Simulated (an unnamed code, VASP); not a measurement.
# IrO2 in two plane-wave programs, part 2 of 2

Wanted: the spread between two codes on one cell, functional and k mesh. The cell is taken from a series of VASP runs on this material, whose earlier steps may have relaxed, scaled or displaced it; both programs get it as it stands.

VASP 6.6.1 and the unnamed code.

So far: Starting point; VASP: zone-centre phonons, PBEsol.

### 3. The unnamed code: zone-centre phonons, PBEsol

Level of this step: the unnamed code beside VASP: Kohn-Sham DFT, plane waves, PBEsol (unnamed code).

The unnamed code runs on its default PAW (the set named soft_2) files.

The same cell, functional, mesh and smearing now go to the unnamed code, which takes its cutoff from its data sets.

input.yaml reads:

```yaml
crystal:
  lattice:
    - [4.4846266784, 0.0, 0.0]
    - [0.0, 4.4846266784, 0.0]
    - [0.0, 0.0, 3.1645221648]
  atoms:
    - { symbol: Ir, position: [0.5, 0.5, 0.5] }
    - { symbol: Ir, position: [0.0, 0.0, 0.0] }
    - { symbol: O, position: [0.8088744195, 0.1911255805, 0.5] }
    - { symbol: O, position: [0.6911255805, 0.6911255805, 0.0] }
    - { symbol: O, position: [0.1911255805, 0.8088744195, 0.5] }
    - { symbol: O, position: [0.3088744195, 0.3088744195, 0.0] }
hamiltonian:
  xc: pbesol
  pseudopotentials: { kind: paw }
kpoints:
  mp_grid: { grid: [8, 8, 12] }
scf:
  occupations: { method: methfessel_paxton, width: 0.15 }
phonons:
  method: dfpt
  qpoints: [[0, 0, 0]]
```

Command:

```bash
> dft run input.yaml --threads 4 --pin off --max-ram 9216MiB --backend cpu --events-out ev --progress --plain --runs-dir out
```

Numbers of over 12 decimals in the logs are rounded to 6 here.

The log of the run:

```text
zone centre: on kpoints.mp_grid the ground state, and the responses unless they are solved on pairs of k-points, stand on 238 of the mesh's 768 k-points, reduced under 2 symmetry operations, with k and −k counted as one. Each operation leaves every solved displacement unchanged or reverses it
Engine: dft, aarch64-unknown-linux-gnu
Pseudopotentials: kind: paw
Pseudopotential: Ir, paw, valence charge 17, recommended cutoff 420 eV (normal), Ir.paw
Pseudopotential: O, paw, valence charge 6, recommended cutoff 420 eV (normal), O.paw
Functional definition: PBEsol
  exchange = pbesol_x
  correlation = pbesol_c
Crystal: 6 atoms, lattice volume = 63.644 Å³
Basis set: ecut = 420 eV, 1243 PW (Γ), exchange–correlation on 60×60×48 points (8 copies of the dense FFT grid, shifted against one another)
Bands: 35, of which v1, the nominal top of the filled ones, is band 29 counted from 1 (28 counted from 0)
Symmetry: 16 space group operations
k-points: 238 of 768 (irreducible under 2 space group operations, time reversal used)
Non-local potential: Ir, projectors of the file, l = 0: 3, l = 1: 2, l = 2: 2, l = 3: 1
Non-local potential: O, projectors of the file, l = 0: 2, l = 1: 2, l = 2: 1
PAW form: soft (Blöchl's): semilocal exchange-correlation on the pseudo side does not see the compensation charge
PAW frozen core: Ir, regenerated for the run's functional, and the local potential with it (the file was generated under x = pbe(κ = 0.804, μ = 0.219515), c = pbe(β = 0.066725))
PAW frozen core: O, regenerated for the run's functional, and the local potential with it (the file was generated under x = pbe(κ = 0.804, μ = 0.219515), c = pbe(β = 0.066725))
PAW one-centre angular grid: Ir, 590 points (default); XC on 64 Gauss nodes
PAW one-centre angular grid: O, 110 points (default); XC on 64 Gauss nodes
Initial density: superposition of atomic densities (neutral atoms: chi_scale 0, normalization atom), corrected by the library's trained network
Initial wavefunctions: pseudopotential atomic-orbital guess
Functional: x = pbesol(κ = 0.804, μ = 0.123457), c = pbesol(β = 0.046)
SCF iter   1: F=—  HF=-25836.554291 eV  |F-HF|=—  |Δ(HF+E_count)|=         —  Δρ=1.94e-2  dr2=1.87e-1  ethr=1.77e-3  ⟨swp⟩=5.1  Hψ=31061  notcnv=0
preconditioner: auto → LDOS  [metal: Δε(μ)=0.020 eV  Ē_g=11.071 eV  σ=0.150 eV  W_gap=0.11  n_scr=18 (ndim 8)  ℏωp=30.2 eV  f_vac=0.031  D(μ)=2.46/eV (n_scr^D=18)  β→1.0]
SCF iter   2: F=—  HF=-25836.521693 eV  |F-HF|=—  |Δ(HF+E_count)|=   3.26e-2  S|Δr|=    0.00e0  Δρ=1.18e-2  dr2=3.47e-2  ethr=3.22e-4  ⟨swp⟩=2.0  Hψ=16317  notcnv=0  defer=243
SCF iter   3: F=—  HF=-25836.511488 eV  |F-HF|=—  |Δ(HF+E_count)|=   1.02e-2  S|Δr|=    0.00e0  Δρ=3.02e-3  dr2=4.45e-3  ethr=5.99e-5  ⟨swp⟩=2.0  Hψ=13022  notcnv=0  defer=243
SCF iter   4: F=—  HF=-25836.510667 eV  |F-HF|=—  |Δ(HF+E_count)|=   8.21e-4  S|Δr|=    0.00e0  Δρ=5.82e-4  dr2=1.79e-4  ethr=7.66e-6  ⟨swp⟩=2.4  Hψ=12127  notcnv=0  defer=243
SCF iter   5: F=—  HF=-25836.510624 eV  |F-HF|=—  |Δ(HF+E_count)|=   4.40e-5  S|Δr|=    0.00e0  Δρ=9.64e-5  dr2=3.04e-6  ethr=3.08e-7  ⟨swp⟩=2.0  Hψ=12161  notcnv=0  defer=243
SCF iter   6: F=—  HF=-25836.510623 eV  |F-HF|=—  |Δ(HF+E_count)|=   4.39e-7  S|Δr|=    0.00e0  Δρ=1.45e-5  dr2=5.05e-8  ethr=5.24e-9  ⟨swp⟩=2.0  Hψ=13266  notcnv=0  defer=243
SCF iter   7: F=—  HF=-25836.510623 eV  |F-HF|=—  |Δ(HF+E_count)|=   2.98e-8  S|Δr|=    0.00e0  Δρ=2.54e-6  dr2=2.98e-9  ethr=8.71e-11  ⟨swp⟩=2.2  Hψ=13814  notcnv=0  defer=243
SCF iter   8: F=—  HF=-25836.510623 eV  |F-HF|=—  |Δ(HF+E_count)|=   1.16e-9  S|Δr|=    0.00e0  Δρ=5.34e-7  dr2=6.66e-11  ethr=5.14e-12  ⟨swp⟩=2.1  Hψ=12249  notcnv=0  defer=243
SCF iter   9: F=-25836.510623 eV  HF=-25836.510623 eV  |F-HF|=3.27e-11  |Δ(HF+E_count)|=  1.24e-10  S|Δr|=    0.00e0  Δρ=8.95e-8  dr2=2.20e-12  ethr=1.00e-12  ⟨swp⟩=10.5  Hψ=41013  notcnv=0
SCF 1 converged in 9 iterations: F = -25836.510623 eV  dr2 = 2.20e-12
  greatest PAW one-centre occupation: 1.000 electrons in one spin orbital (limit 2), on the Ir atom at site 1 (counted from 0), in its partial waves of l = 0
DFPT response loops at Γ: preconditioner auto → Kerker (q_TF=auto, 2.686 Å⁻¹) (partly filled bands, converged f_vac=0.024); β = 1.00, the filter's whole step (`scf.mixing.beta` (0.50) is not read by the response loops under this deck's `scf.mixing.preconditioner`; to damp them name `kerker` or `kerker_dos`, under which they read `scf.mixing.beta`, and type it under 1.00, their step now; both keys bind the ground state too); Broyden in place of MSR1
SCF converged after 9 iterations
Stability not checked: this state was not tested for a lower state beside it, because cold or Methfessel-Paxton smearing, or corrected tetrahedra, fill the levels in a way that the test cannot read (fill_not_monotonic; see scf.lower_state_search)
Free energy (F): -25836.510623 eV
Harris-Foulkes:  -25836.510623 eV  (|F-HF|=3.27e-11)
Internal energy: -25836.513323 eV  (E = F + TS)
E sigma→0 (E₀):  -25836.511298 eV
Entropy (-TS):   0.002700 eV (0.450 meV/atom)
Fermi energy:    14.489758 eV
--- Per-component energies (eV) ---
  E_band       = -460.325320
  E_kinetic    = 1938.438042
  E_local      = -4437.292555  (includes V_loc(G=0)·N_el)
  E_nonlocal   = 346.479488
  E_hartree    = 1633.650962
  E_xc         = -818.052117
  E_vxc        = -965.101386  (∫ρ·V_xc dr)
  E_paw        = -18786.013567  (= ΣΔE_a)
  E_vpaw       = -610.160837  (= ΣTr[D̂ρ^β])
  E_aug_tail   = 0.010051  (compensation charges beyond the density's cutoff)
  E_ewald      = -5714.405347
  E_core_change = 0.671721  (= ΣΔE_core)
  E_smearing   = 0.002700  (= −TS)
  E_closure    = -0.000000  (closes the sum)
  Σ components = -25836.510623   (vs F -25836.510623, Δ=0.00e0)
--- Band table (eV; the first three rows and the last of 238) ---
  k-point 0: bands = [... 25 lower, 12.0235, 12.1133, 12.1335, 12.2756, 15.2804, 15.7602, 18.6042, 18.6996, ... 2 higher]
  k-point 1: bands = [... 25 lower, 12.1781, 12.3580, 12.5185, 12.5185, 15.4493, 15.6870, 18.4926, 18.4926, ... 2 higher]
  k-point 2: bands = [... 25 lower, 12.4706, 12.5861, 13.1747, 13.1747, 15.4750, 15.8830, 18.0261, 18.0261, ... 2 higher]
  k-point 237: bands = [... 25 lower, 12.6324, 13.2327, 13.2327, 14.0008, 14.0008, 16.7101, 16.7101, 17.7368, ... 2 higher]
--- Phonons (Γ-DFPT): 4 representative perturbations + reference, on 238 of 768 k-points (Σ response iterations 13) ---
  k mesh reduced under 2 symmetry operations, with k and −k counted as one. Each operation leaves every solved displacement unchanged or reverses it
  ASR residual: 3.117e-5 → 0.000e0 eV/Å²; symmetrization residual: 6.217e-6 eV/Å²
  ASR residual per site (eV/Å²): 3.12e-5 3.12e-5 5.29e-6 5.29e-6 5.29e-6 5.29e-6
  Γ frequencies (cm⁻¹): 0.00 0.00 0.00 181.20 185.44 232.93 232.93 372.10 372.11 372.11 562.21 562.21 687.42 702.96 725.30 734.61 737.56 737.56
  non-analytic LO–TO correction: not included (Born effective charges unavailable; polar crystals: no LO–TO splitting at Γ)
--- Phonons (arbitrary-q DFPT): 1 explicit q-point ---
  q = [0, 0, 0] (of the zone-centre solve; hermiticity 3.13e-7, symmetrization 2.13e-14): -0.00 0.00 0.00 181.20 185.44 232.93 232.93 372.10 372.11 372.11 562.21 562.21 687.42 702.96 725.30 734.61 737.56 737.56
  sum rule: each row above includes the acoustic sum rule's correction from the zone centre's row sums; it moved no ω² by more than (0.35 cm⁻¹)²
```

Wall time 56 s (4 threads of Arm Neoverse V2, shared host); peak memory 1.7 GiB; 3.5 min of CPU time.

### 4. Side by side

Known differences besides the potentials themselves: the data sets hold 58 valence electrons in the unnamed code (default PAW (the set named soft_2) files) and 42 in VASP; the cutoff is 420 eV in the unnamed code and 520 eV in VASP; the unnamed code makes its cores anew for this functional, VASP keeps those of its PBE data sets; VASP uses finite displacements, the unnamed code perturbation theory. Total energies have different zeros and are not compared.

Zone-centre modes by rising frequency (cm⁻¹; imaginary ones negative):

```tsv
program	modes
unnamed code	0.0, 0.0, 0.0, 181.2, 185.4, 232.9, 232.9, 372.1, 372.1, 372.1, 562.2, 562.2, 687.4, 703.0, 725.3, 734.6, 737.6, 737.6
VASP	-0.1, 0.0, 0.0, 174.9, 182.9, 237.3, 237.3, 364.2, 364.2, 367.8, 576.7, 576.7, 702.0, 718.3, 745.4, 753.5, 758.8, 758.8
```

The two lists differ in the order or number of single and degenerate modes, so they aren't paired one by one.

### 5. Results

```yaml
r_m_s_difference_of_the_optical_zone_centre_modes_each_program_s_sorted_by_frequency_zone_centre_phonons_pbesol: 14 cm⁻¹
```

**Reading.** The r.m.s. difference of the optical zone-centre modes, each program's sorted by frequency is 14 cm⁻¹ (zone-centre phonons, PBEsol). How closely two codes agree says nothing of how well the functional describes the real material.

[Lines on the potential files, build, host, timing and source positions are cut from VASP's logs without a mark.]

[Logs are printed without paths, hosts, clocks, repeated set-up lines and the standing remarks that a program may print on its own settings, such as how far it seeks lower states.]

[Hosts, paths, dates, database ids (printed as entryN), source tags and the programs' standing remarks are cut or masked in the printed files.]
